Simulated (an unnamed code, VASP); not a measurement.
# BaO in two plane-wave programs, part 2 of 2

Aim: how closely do two programs agree when they are given the same cell, functional and k mesh? The cell is taken from a series of runs on this material, whose earlier steps may have relaxed, scaled, displaced or heated it; both programs get it as it stands.

VASP 6.6.1 and the unnamed code.

So far: The starting structure; VASP: relaxation of cell and atoms, PBEsol with D3(BJ).

### Step 3. The unnamed code: relaxation of cell and atoms, PBEsol with D3(BJ)

Level of this step: the unnamed code beside VASP: Kohn-Sham DFT, plane waves, PBEsol with D3(BJ) (unnamed code).

The unnamed code runs on its default PAW (the set named soft_2) files.

The same cell, functional, mesh and smearing now go to the unnamed code, which takes its cutoff from its data sets.

Contents of input.yaml:

```yaml
crystal:
  lattice:
    - [0.0, 2.7903917095, 2.7903917095]
    - [2.7903917095, 0.0, 2.7903917095]
    - [2.7903917095, 2.7903917095, 0.0]
  atoms:
    - { symbol: Ba, position: [0.0, 0.0, 0.0] }
    - { symbol: O, position: [0.5, 0.5, 0.5] }
kpoints:
  mp_grid: { grid: [8, 8, 8] }
hamiltonian:
  xc: pbesol
  dispersion: d3bj
scf:
  occupations: { method: gaussian, width: 0.02 }
output:
  forces: true
  stress: true
  eigenvalues: true
relax:
  adjacent_minimum: "off"
  f_tol: 0.005
  max_steps: 60
  cell: { stress_tol: 0.03 }
```

The run is started by

```console
$ dft run input.yaml --threads 4 --pin off --max-ram 8192MiB --backend cpu --events-out ev --progress --plain --runs-dir out
```

Numbers of over 12 decimals in the logs are rounded to 6 here.

Output:

```text
Engine: dft, aarch64-unknown-linux-gnu
Pseudopotentials: kind: paw
Pseudopotential: Ba, paw, valence charge 10, recommended cutoff 420 eV (normal), Ba.paw
Pseudopotential: O, paw, valence charge 6, recommended cutoff 420 eV (normal), O.paw
Functional definition: PBEsol
  exchange = pbesol_x
  correlation = pbesol_c
Crystal: 2 atoms, lattice volume = 43.454 Å³
Basis set: ecut = 420 eV, 869 PW (Γ), exchange–correlation on 54×54×54 points (8 copies of the dense FFT grid, shifted against one another)
Bands: 12, of which v1, the nominal top of the filled ones, is band 8 counted from 1 (7 counted from 0)
Symmetry: 48 space group operations
Space group: Fm-3m (ITA 225), of the structure as read, at distance tolerance 3.5e-5 Å
k-points: 29 of 512
Non-local potential: Ba, projectors of the file, l = 0: 3, l = 1: 2, l = 2: 2, l = 3: 2
Non-local potential: O, projectors of the file, l = 0: 2, l = 1: 2, l = 2: 1
PAW form: soft (Blöchl's): semilocal exchange-correlation on the pseudo side does not see the compensation charge
PAW frozen core: Ba, regenerated for the run's functional, and the local potential with it (the file was generated under x = pbe(κ = 0.804, μ = 0.219515), c = pbe(β = 0.066725))
PAW frozen core: O, regenerated for the run's functional, and the local potential with it (the file was generated under x = pbe(κ = 0.804, μ = 0.219515), c = pbe(β = 0.066725))
PAW one-centre angular grid: Ba, 194 points (default); XC on 64 Gauss nodes
PAW one-centre angular grid: O, 110 points (default); XC on 64 Gauss nodes
Initial density: superposition of atomic densities (neutral atoms: chi_scale 0, normalization atom), corrected by the library's trained network
Initial wavefunctions: pseudopotential atomic-orbital guess
Functional: x = pbesol(κ = 0.804, μ = 0.123457), c = pbesol(β = 0.046)
SCF iter   1: F=—  HF=-6426.587548 eV  |F-HF|=—  |Δ(HF+E_count)|=         —  Δρ=1.39e-2  dr2=8.47e-2  ethr=1.77e-3  ⟨swp⟩=9.0  Hψ=2882  notcnv=0
preconditioner: auto → none  [insulator: Δε(μ)=1.783 eV  Ē_g=13.017 eV  σ=0.020 eV  W_gap=1.00  n_scr=14 (ndim 8)  ℏωp=21.1 eV  f_vac=0.000  D(μ)=0.00/eV (n_scr^D=0)  ε∞_Penn≈3.6]
SCF iter   2: F=—  HF=-6426.569633 eV  |F-HF|=—  |Δ(HF+E_count)|=   1.79e-2  Δρ=2.45e-3  dr2=3.56e-3  ethr=5.29e-4  ⟨swp⟩=2.6  Hψ=802  notcnv=0
SCF iter   3: F=—  HF=-6426.569151 eV  |F-HF|=—  |Δ(HF+E_count)|=   4.82e-4  Δρ=5.52e-4  dr2=6.11e-5  ethr=2.22e-5  ⟨swp⟩=2.0  Hψ=518  notcnv=0
SCF iter   4: F=—  HF=-6426.569166 eV  |F-HF|=—  |Δ(HF+E_count)|=   1.54e-5  Δρ=1.32e-4  dr2=8.31e-6  ethr=3.82e-7  ⟨swp⟩=2.2  Hψ=475  notcnv=0
iter 5 did not close the SCF: its close was put off for the readings that it lacked (scf_convergence_deferred on its scf_iter line)
SCF iter   5: F=-6426.569165 eV  HF=-6426.569165 eV  |F-HF|=8.50e-9  |Δ(HF+E_count)|=   1.28e-6  Δρ=5.04e-6  dr2=4.76e-9  ethr=5.19e-8  ⟨swp⟩=2.0  Hψ=437  notcnv=0
SCF iter   6: F=-6426.569165 eV  HF=-6426.569165 eV  |F-HF|=3.66e-9  |Δ(HF+E_count)|=   6.01e-9  Δρ=2.96e-6  dr2=4.36e-9  ethr=2.98e-11  ⟨swp⟩=2.9  Hψ=1403  notcnv=0
SCF 1 converged in 6 iterations: F = -6426.569165 eV  dr2 = 4.36e-9
  greatest PAW one-centre occupation: 0.955 electrons in one spin orbital (limit 2), on the Ba atom at site 0 (counted from 0), in its partial waves of l = 0
relax step   1: F+E_penalty+E_count = -6426.56916481 eV  Δ(F+E_penalty+E_count) = +0.000e0 eV  max|allowed force component| = 1.576e-29 eV/Å  Δτ_max = 0.0000 Å  P = -5.352 GPa  Ω = 43.454 Å³  (6 SCF iters, dr2 threshold 1.00e-7 eV, accepted)
[...]
relax step   5: F+E_penalty+E_count = -6426.63042680 eV  Δ(F+E_penalty+E_count) = -4.316e-5 eV  max|allowed force component| = 8.217e-30 eV/Å  Δτ_max = 0.0000 Å  P = -0.001 GPa  Ω = 40.354 Å³  energy of the carried Pulay correction = +6.024e-3 eV  (7 SCF iters, dr2 threshold 4.72e-9 eV, accepted)
[...]
relax step   6: F+E_penalty+E_count = -6426.62640285 eV  Δ(F+E_penalty+E_count) = +4.024e-3 eV  max|allowed force component| = 8.398e-30 eV/Å  Δτ_max = 0.0000 Å  P = -0.198 GPa  Ω = 40.354 Å³  stress off target by 1.98e-1 GPa  SCF on the basis re-selected at this cell (its energy is not comparable with the rows above)  (6 SCF iters)
[...]
relax step   7: F+E_penalty+E_count = -6426.62664784 eV  Δ(F+E_penalty+E_count) = -2.450e-4 eV  max|allowed force component| = 7.461e-30 eV/Å  Δτ_max = 0.0000 Å  P = +0.002 GPa  Ω = 40.260 Å³  energy of the carried Pulay correction = +1.869e-4 eV  (6 SCF iters, dr2 threshold 9.83e-8 eV, accepted)
[...]
relax step   8: F+E_penalty+E_count = -6426.62642468 eV  Δ(F+E_penalty+E_count) = +2.232e-4 eV  max|allowed force component| = 1.009e-29 eV/Å  Δτ_max = 0.0000 Å  P = -0.004 GPa  Ω = 40.260 Å³  stress off target by 3.70e-3 GPa  SCF on the basis re-selected at this cell (its energy is not comparable with the rows above)  (6 SCF iters)
basis re-selected at this cell: Δ(F+E_penalty+E_count) = +2.232e-4 eV, ΔP = -0.005 GPa vs the last step (what re-selecting the basis moved, of the pressure what is left beyond the Pulay correction that the steps carried, after the strain that the cell walked since its last selection, with what the two solves' SCF thresholds leave and, on support functions, any second-order correction that the steps lacked; it is no m [...]
SCF converged after 6 iterations
Free energy (F): -6426.626425 eV
Harris-Foulkes:  -6426.626425 eV  (|F-HF|=2.73e-12)
Internal energy: -6426.626425 eV  (E = F + TS)
E sigma→0 (E₀):  -6426.626425 eV
Fermi energy:    10.048223 eV
--- Per-component energies (eV) ---
  E_band       = -5.929638
  E_kinetic    = 345.680418
  E_local      = -538.082498  (includes V_loc(G=0)·N_el)
  E_nonlocal   = 106.844539
  E_hartree    = 191.907792
  E_xc         = -241.954952
  E_vxc        = -232.033217  (∫ρ·V_xc dr)
  E_paw        = -5292.444851  (= ΣΔE_a)
  E_vpaw       = -72.156843  (= ΣTr[D̂ρ^β])
  E_aug_tail   = 0.002401  (compensation charges beyond the density's cutoff)
  E_ewald      = -998.220756
  E_disp       = -0.545239  (pairwise vdW)
  E_core_change = 0.186721  (= ΣΔE_core)
  E_smearing   = -0.000000  (= −TS)
  E_closure    = -0.000000  (closes the sum)
  Σ components = -6426.626425   (vs F -6426.626425, Δ=0.00e0)
--- Forces (eV/Å), atoms counted from 1 ---
  atom   1  Ba    -0.00000000     0.00000000     0.00000000
  atom   2  O      0.00000000    -0.00000000     0.00000000
  max |Σ_I F_I| component: 1.98e-29 eV/Å
--- Stress (GPa, compression-positive) ---
       -0.003703      -0.000000      -0.000000
       -0.000000      -0.003703      -0.000000
       -0.000000      -0.000000      -0.003703
  P = ⅓ Tr σ = -0.0037 GPa (-0.037 kbar)
--- Band table (eV; the first three rows and the last of 29) ---
  k-point 0: bands = [... 4 lower, -0.9740, 8.5548, 8.5548, 8.5548, 12.8245, 13.8308, 13.8308, 13.8308]
  k-point 1: bands = [... 4 lower, -0.9943, 8.2235, 8.3553, 8.3553, 13.4323, 13.6434, 14.1102, 14.1102]
  k-point 2: bands = [... 4 lower, -1.0420, 7.6036, 7.9295, 7.9295, 13.4369, 14.8812, 14.8812, 15.0972]
  k-point 28: bands = [... 4 lower, -1.0468, 7.5701, 8.9161, 8.9161, 13.5901, 13.5901, 16.2777, 18.6394]
--- Relaxed structure (6 steps of the walk, 5 accepted, 2 SCFs on fresh bases) ---
  F+E_penalty+E_count = -6426.62642468 eV   max|allowed force component| = 1.009e-29 eV/Å   (the final SCF, on the basis selected at the relaxed cell)
  cell:  # Å, volume = 40.2600 Å³
    - [0, 2.720286, 2.720286]
    - [2.720286, 0, 2.720286]
    - [2.720286, 2.720286, 0]
  atoms:
    - { symbol: Ba, position: [0, 0, 0] }
    - { symbol: O, position: [0.5, 0.5, 0.5] }
```

Run time: 3.5 s. Hardware: 4 threads of Arm Neoverse V1, shared host; peak memory 0.32 GiB.

### Step 4. Differences

Known differences besides the potentials themselves: the cutoff is 420 eV in the unnamed code and 600 eV in VASP; the unnamed code makes its cores anew for this functional, VASP keeps those of its PBE data sets; the unnamed code adds a Pulay correction to the stress that steers its cell, VASP none. Total energies have different zeros and are not compared.

The two programs side by side:

| quantity | unnamed code | VASP | difference |
| --- | --- | --- | --- |
| volume (Å³) | 40.26 | 41.22 | -2.33 % |
| edge a after relaxation, in the typed setting (Å) | 3.847 | 3.877 | -0.78 % |

### Step 5. Outcome

| Property | Result |
| --- | --- |
| difference in volume (relaxation of cell and atoms, PBEsol with D3(BJ)) | -2.3 % |

In words: The difference in volume is -2.3 % (relaxation of cell and atoms, PBEsol with D3(BJ)), beyond the 1.2 % picked in this series as the mark of a large difference, as far as the stopping tolerances let one tell. What causes the difference of the relaxation of cell and atoms, PBEsol with D3(BJ) pair stays open here. How closely two codes agree says nothing of how well the functional describes the real material.

[Lines on the potential files, build, host, timing and source positions are cut from VASP's logs without a mark.]

[Logs are printed without paths, hosts, clocks, repeated set-up lines and the standing remarks that a program may print on its own settings, such as how far it seeks lower states.]

[Hosts, paths, dates, database ids (printed as entryN), source tags and the programs' standing remarks are cut or masked in the printed files.]

[VASP runs that did not converge can be left out without a line of their own.]
